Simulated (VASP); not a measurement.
# Cs2HgSe2 (Pbam) in VASP: single point with PBE-based screened hybrid with 30 % exact exchange

Aim: the single point of Cs2HgSe2 with PBE-based screened hybrid with 30 % exact exchange.

Everything below comes from runs of VASP 6.6.1. Logs are shortened: lines on timing, memory, paths and dates and some standing lists are left out, and cuts for length are marked.

### 1 The cell of the first run

Symmetry: Pbam, No. 55, orthorhombic system. The conventional cell has a = 8.185 Å, b = 10.330 Å, c = 4.711 Å, α = 90.00°, β = 90.00°, γ = 90.00°. Cs (site symmetry m) has 6 Se at 3.66 to 3.72 Å and 5 Cs at 3.87 to 4.71 Å and 4 Hg at 4.26 to 4.34 Å within 4.8 Å. Hg (site symmetry 2/m) has 2 Se at 2.41 Å within 3.2 Å. Se (site symmetry m) has 1 Hg at 2.41 Å within 3.2 Å.

### 2 Single point, PBE-based screened hybrid with 30 % exact exchange

File POSCAR:

```
Cs2HgSe2
1.0
    8.1849000000      0.0000000000      0.0000000000
    0.0000000000     10.3302000000      0.0000000000
    0.0000000000      0.0000000000      4.7112000000
Cs Hg Se
4 2 4
Direct
    0.3922200000      0.8331100000      0.5000000000
    0.6077800000      0.1668900000      0.5000000000
    0.8922200000      0.6668900000      0.5000000000
    0.1077800000      0.3331100000      0.5000000000
    0.5000000000      0.5000000000      0.0000000000
    0.0000000000      0.0000000000      0.0000000000
    0.2302500000      0.5944500000      0.0000000000
    0.7697500000      0.4055500000      0.0000000000
    0.7302500000      0.9055500000      0.0000000000
    0.2697500000      0.0944500000      0.0000000000
```

File INCAR.step1:

```
SYSTEM = Cs2HgSe2
  PREC = Accurate
  ENCUT = 520
  EDIFF = 1E-5
  ISMEAR = 0
  SIGMA = 0.01
  LREAL = .False.
  LASPH = .True.
  NELM = 100
  ALGO = Normal
  ISIF = 2
  LWAVE = .True.
  NBANDS = 53
  GGA = PE
  LUSENCCL = .False.
```

File INCAR.step2:

```
SYSTEM = Cs2HgSe2
  PREC = Accurate
  ENCUT = 520
  EDIFF = 1E-6
  ISMEAR = 0
  SIGMA = 0.01
  LREAL = .False.
  LASPH = .True.
  NELM = 100
  ALGO = Normal
  ISIF = 2
  LWAVE = .False.
  LCHARG = .True.
  GGA = PE
  LHFCALC = .True.
  AEXX = 0.3
  HFSCREEN = 0.2078
  PRECFOCK = Fast
  LELF = .True.
  LVHAR = .True.
  NBANDS = 53
  ISTART = 1
  LUSENCCL = .False.
```

File KPOINTS:

```
Automatic mesh
0
Gamma
  2 2 4
  0 0 0
```

Potentials or basis: VASP PAW PBE potentials, release 64 (Cs_sv, Hg, Se).

The run is started by

```sh
> cat potpaw_PBE.64/Cs_sv/POTCAR potpaw_PBE.64/Hg/POTCAR potpaw_PBE.64/Se/POTCAR > POTCAR
> cp INCAR.step1 INCAR
> mpirun -np 1 vasp_std > vasp.out
> cp INCAR.step2 INCAR
> mpirun -np 1 vasp_std > vasp.out
```

OUTCAR:

```text
SYSTEM = Cs2HgSe2
   PREC = Accurate
   ENCUT = 520
   EDIFF = 1E-6
   ISMEAR = 0
   LREAL = .False.
   LASPH = .True.
   NELM = 100
   ISIF = 2
   GGA = PE
   LHFCALC = .True.
   AEXX = 0.3
   HFSCREEN = 0.2078
   PRECFOCK = Fast
   ISTART = 1

 ion  position               nearest neighbor table
   1  0.392  0.833  0.500-
   2  0.608  0.167  0.500-
   3  0.892  0.667  0.500-
   4  0.108  0.333  0.500-
   5  0.500  0.500  0.000-   7 2.41   8 2.41
   6  0.000  0.000  0.000-   9 2.41  10 2.41
   7  0.230  0.594  0.000-   5 2.41
   8  0.770  0.406  0.000-   5 2.41
   9  0.730  0.906  0.000-   6 2.41
  10  0.270  0.094  0.000-   6 2.41

  LATTYP: Found a simple orthorhombic cell.
 ALAT       =     4.7112000000
 B/A-ratio  =     1.7373280693
 C/A-ratio  =     2.1926897606

  Lattice vectors:

 A1 = (   0.0000000000,   0.0000000000,   4.7112000000)
 A2 = (   8.1849000000,   0.0000000000,   0.0000000000)
 A3 = (   0.0000000000,  10.3302000000,   0.0000000000)

Analysis of symmetry for initial positions (statically):
=====================================================================
 Subroutine PRICEL returns:
 Original cell was already a primitive cell.

 Routine SETGRP: Setting up the symmetry group for a
 simple orthorhombic supercell.

 Subroutine GETGRP returns: Found  8 space group operations
 (whereof  4 operations were pure point group operations)
 out of a pool of  8 trial point group operations.

The static configuration has the point symmetry C_2h.
 The point group associated with its full space group is D_2h.

Analysis of symmetry for dynamics (positions and initial velocities):
=====================================================================
 Subroutine PRICEL returns:
 Original cell was already a primitive cell.

 Routine SETGRP: Setting up the symmetry group for a
 simple orthorhombic supercell.

 Subroutine GETGRP returns: Found  8 space group operations
 (whereof  4 operations were pure point group operations)
 out of a pool of  8 trial point group operations.

The dynamic configuration has the point symmetry C_2h.
 The point group associated with its full space group is D_2h.

 Subroutine INISYM returns: Found  8 space group operations
 (whereof  4 operations are pure point group operations),
 and found     1 'primitive' translations

----------------------------------------------------------------------------------------

                                     Primitive cell

  volume of cell :     398.3398

  direct lattice vectors                    reciprocal lattice vectors
     8.184900000  0.000000000  0.000000000     0.122176203  0.000000000  0.000000000
     0.000000000 10.330200000  0.000000000     0.000000000  0.096803547  0.000000000
     0.000000000  0.000000000  4.711200000     0.000000000  0.000000000  0.212260146

  length of vectors
     8.184900000 10.330200000  4.711200000     0.122176203  0.096803547  0.212260146

  position of ions in fractional coordinates (direct lattice)
     0.392220000  0.833110000  0.500000000
     0.607780000  0.166890000  0.500000000
     0.892220000  0.666890000  0.500000000
     0.107780000  0.333110000  0.500000000
     0.500000000  0.500000000  0.000000000
     0.000000000  0.000000000  0.000000000
     0.230250000  0.594450000  0.000000000
     0.769750000  0.405550000  0.000000000
     0.730250000  0.905550000  0.000000000
     0.269750000  0.094450000  0.000000000

  ion indices of the primitive-cell ions
   primitive index   ion index
                 1           1
                 2           2
                 3           3
                 4           4
                 5           5
                 6           6
                 7           7
                 8           8
                 9           9
                10          10

----------------------------------------------------------------------------------------

 KPOINTS: Automatic mesh

Automatic generation of k-mesh.
 Grid dimensions read from file:
 generate k-points for:    2    2    4

 Generating k-lattice:

  Cartesian coordinates                     Fractional coordinates (reciprocal lattice)
     0.061088101  0.000000000  0.000000000     0.500000000  0.000000000  0.000000000
     0.000000000  0.048401773  0.000000000     0.000000000  0.500000000  0.000000000
     0.000000000  0.000000000  0.053065037     0.000000000  0.000000000  0.250000000

  Length of vectors
     0.061088101  0.048401773  0.053065037

  Shift w.r.t. Gamma in fractional coordinates (k-lattice)
     0.000000000  0.000000000  0.000000000

 Subroutine IBZKPT returns following result:
 ===========================================

 Found     12 irreducible k-points:

 Following reciprocal coordinates:
            Coordinates               Weight
  0.000000  0.000000  0.000000      1.000000
  0.500000  0.000000  0.000000      1.000000
  0.000000  0.500000  0.000000      1.000000
  0.500000  0.500000  0.000000      1.000000
  0.000000  0.000000  0.250000      2.000000
  0.500000  0.000000  0.250000      2.000000
  0.000000  0.500000  0.250000      2.000000
  0.500000  0.500000  0.250000      2.000000
  0.000000  0.000000  0.500000      1.000000
  0.500000  0.000000  0.500000      1.000000
  0.000000  0.500000  0.500000      1.000000
  0.500000  0.500000  0.500000      1.000000
   k-points           NKPTS =     12   k-points in BZ     NKDIM =     16   number of bands    NBANDS=     53
   number of dos      NEDOS =    301   number of ions     NIONS =     10
   total plane-waves  NPLWV = 184320
   dimension x,y,z NGX =    64 NGY =   80 NGZ =   36
   dimension x,y,z NGXF=   128 NGYF=  160 NGZF=   72
   ions per type =               4   2   4
   NGX,Y,Z   is equivalent  to a cutoff of  13.00, 12.87, 12.70 a.u.
   NGXF,Y,Z  is equivalent  to a cutoff of  26.00, 25.75, 25.41 a.u.
 SYSTEM =  Cs2HgSe2
   PREC   = accura    normal or accurate (medium, high low for compatibility)
   ISTART =      1    job   : 0-new  1-cont  2-samecut
   ICHARG =      0    charge: 1-file 2-atom 10-const
   ISPIN  =      1    spin polarized calculation?
   LNONCOLLINEAR =      F non collinear calculations
   LSORBIT =      F    spin-orbit coupling
   LASPH  =      T    aspherical Exc in radial PAW
   ENCUT  =  520.0 eV  38.22 Ry    6.18 a.u.  15.22 19.21  8.76*2*pi/ulx,y,z
   NELM   =    100;   NELMIN=  2; NELMDL=  0     # of ELM steps
   EDIFF  = 0.1E-05   stopping-criterion for ELM
   LREAL  =      F    real-space projection
   EDIFFG = 0.1E-04   stopping-criterion for IOM
   NSW    =      0    number of steps for IOM
   IBRION =     -1    ionic relax: 0-MD 1-quasi-New 2-CG
   NFREE  =      0    steps in history (QN), initial steepest desc. (CG)
   ISIF   =      2    stress and relaxation
   ISYM   =      3    0-nonsym 1-usesym 2-fastsym
   POTIM  = 0.5000    time-step for ionic-motion
   TEBEG  =    0.0;   TEEND  =   0.0 temperature during run
   PSTRESS=    0.0 pullay stress
   NELECT =      84.0000    total number of electrons
   NUPDOWN=      -1.0000    fix difference up-down
   EMIN   =  10.00;   EMAX   =-10.00  energy-range for DOS
   EFERMI =   0.00;   METHOD = LEGACY
   ISMEAR =     0;   SIGMA  =   0.01  broadening in eV -4-tet -1-fermi 0-gaus
   EFERMI_NEDOS =   21; number of points for ismear=-14 and -15
   IALGO  =     38    algorithm
   IMIX   =      1    mixing-type and parameters
     AMIX     =   0.40;   BMIX     =  1.00
     AMIX_MAG =   1.60;   BMIX_MAG =  1.00
  volume/ion in A,a.u.               =      39.83       268.81
  Fermi-wavevector in a.u.,A,eV,Ry     =   0.974429  1.841403 12.918884  0.949511
  Thomas-Fermi vector in A             =   2.104888
   LORBIT       =      0    0 simple, 1 ext, 2 COOP (PROOUT), +10 PAW based schemes
   GGA     = PE    functional components
   LHFCALC =     T    Hartree Fock is set to
   PRECFOCK=fast      Normal, Fast or Accurate (Low or Medium for compatibility)
   ENCUT4O =  -1.0   cutoff for four orbital integrals eV
   NKREDX  =     1    reduce k-point grid by
   NKREDY  =     1    reduce k-point grid by
   NKREDZ  =     1    reduce k-point grid by
   AEXX    =    0.3000 exact exchange contribution
   HFSCREEN=    0.2078 screening length (either q_TF or 0.3 A-1)
   HFSCREENC=   0.2078 screening length for correlation (either q_TF or 0.3 A-1)
   ENCUTFOCK=  -1.0 apply spherical cutoff to Coloumb kernel
   IVDW    =     0    specifies the selected vdW correction
   LEPSILON=     F    determine dielectric tensor
   LRPA    =     F    only Hartree local field effects (RPA)
 non-spin polarized calculation
 Gauss-broadening in eV      SIGMA  =   0.01
  energy-cutoff  :      520.00
  volume of cell :      398.34
 maximum number of plane-waves:     10770
 NGX is ok and might be reduce to    64
  NGX = 36; NGY = 48; NGZ = 20

 number of electron      83.9999991 magnetization

 Free energy of the ion-electron system (eV)
  ---------------------------------------------------
  ext. energy  EPLUGINS =         0.00000000
  ---------------------------------------------------
  free energy    TOTEN  =       -32.84404842 eV

  energy without entropy =      -32.84404842  energy(sigma->0) =      -32.84404842

 E-fermi :  -0.0097     XC(G=0):  -6.4074

 val. band max:       -0.1291010679   @ k =   0.5000   0.0000   0.0000
 cond. band min:       2.9415852988   @ k =   0.0000   0.0000   0.0000
 fundamental gap:      3.0706863666
 Fermi energy:        -0.0096729805

 k-point     1 :       0.0000    0.0000    0.0000
  band No.  band energies     occupation
      1     -22.9176      2.00000
      2     -22.8767      2.00000
      3     -22.8384      2.00000
      4     -22.8036      2.00000
      5     -13.2006      2.00000
      6     -13.1344      2.00000
[... 45 lines left out ...]
     52       6.0018      0.00000
     53       6.2958      0.00000
[... 614 lines left out ...]
     52       6.7045      0.00000
     53       7.1167      0.00000

------------------------ aborting loop because EDIFF is reached ----------------------------------------

  FORCE on cell =-STRESS in cart. coord.  units (eV):
  Direction    XX          YY          ZZ          XY          YZ          ZX
  --------------------------------------------------------------------------------------
  -------------------------------------------------------------------------------------
  Total        3.7295746      2.5031222      2.3600803      0.0000000      0.0000000      0.0000000
  in kB       15.0008625     10.0679022      9.4925679      0.0000000      0.0000000      0.0000000
  external PRESSURE =      11.5204442 kB  Pullay stress =       0.0000000 kB

 VOLUME and BASIS-vectors are now :
 -----------------------------------------------------------------------------
  energy-cutoff  :      520.00
  volume of cell :      398.34
      direct lattice vectors                 reciprocal lattice vectors
     8.184900000  0.000000000  0.000000000     0.122176203  0.000000000  0.000000000
     0.000000000 10.330200000  0.000000000     0.000000000  0.096803547  0.000000000
     0.000000000  0.000000000  4.711200000     0.000000000  0.000000000  0.212260146

 POSITION                                       TOTAL-FORCE (eV/Angst)
 -----------------------------------------------------------------------------------
      3.21028      8.60619      2.35560         0.001597      0.013235      0.000000
      4.97462      1.72401      2.35560        -0.001597     -0.013235      0.000000
      7.30273      6.88911      2.35560         0.001597     -0.013235      0.000000
      0.88217      3.44109      2.35560        -0.001597      0.013235     -0.000000
      4.09245      5.16510      0.00000         0.000000      0.000000      0.000000
      0.00000      0.00000      0.00000         0.000000      0.000000      0.000000
      1.88457      6.14079      0.00000        -0.138716      0.065949     -0.000000
      6.30033      4.18941      0.00000         0.138716     -0.065949      0.000000
      5.97702      9.35451      0.00000        -0.138716     -0.065949     -0.000000
      2.20788      0.97569      0.00000         0.138716      0.065949      0.000000
 -----------------------------------------------------------------------------------
    total drift:                                0.000004     -0.000003      0.000000

  FREE ENERGIE OF THE ION-ELECTRON SYSTEM (eV)
  ---------------------------------------------------
  free  energy   TOTEN  =       -32.8440484168 eV

  energy  without entropy=      -32.8440484168  energy(sigma->0) =      -32.84404842
```

It took 25 min on 1 × NVIDIA H100 80GB with 1 thread of AMD EPYC 7R13 (Zen 3), shared host; peak memory 1.6 GiB.

What came out:

```yaml
Free_energy: -32.8440 eV
Pressure: 1.2 GPa
Largest_force: 0.154 eV/Å
Band_gap_on_the_k_mesh: 3.07 eV (least direct gap 3.10 eV)
```

Forces on the atoms (eV/Å):
```
Cs   0.002  0.013  0.000
Cs  -0.002 -0.013  0.000
Cs   0.002 -0.013  0.000
Cs  -0.002  0.013  0.000
Hg   0.000  0.000  0.000
Hg   0.000  0.000  0.000
Se  -0.139  0.066  0.000
Se   0.139 -0.066  0.000
Se  -0.139 -0.066  0.000
Se   0.139  0.066  0.000
```

Levels at points of the mesh, in eV from the valence-band top:
| k point | band 40 | band 41 | band 42 | band 43 | band 44 | band 45 |
| --- | --- | --- | --- | --- | --- | --- |
| (0.00, 0.00, 0.00) | -0.21 | -0.06 | -0.03 | 3.07 | 3.87 | 4.33 |
| (0.50, 0.00, 0.00) | -0.10 | 0.00 | 0.00 | 3.63 | 3.63 | 4.50 |
| (0.00, 0.50, 0.00) | -0.55 | -0.04 | -0.04 | 3.56 | 3.56 | 4.55 |
| (0.50, 0.50, 0.00) | -0.21 | -0.02 | -0.02 | 3.97 | 3.97 | 4.12 |
| (0.00, 0.00, 0.50) | -0.64 | -0.61 | -0.34 | 3.78 | 3.80 | 4.02 |
| (0.50, 0.00, 0.50) | -0.65 | -0.11 | -0.11 | 3.41 | 3.41 | 3.78 |
| (0.00, 0.50, 0.50) | -0.64 | -0.45 | -0.45 | 3.79 | 3.79 | 4.17 |
| (0.50, 0.50, 0.50) | -0.74 | -0.11 | -0.11 | 3.36 | 3.36 | 4.41 |

Caveat: the PAW data sets were made with another functional, which shifts forces and pressure a little; spin-orbit coupling is left out, which moves the levels of the heavy elements. A k mesh can miss the band edges.
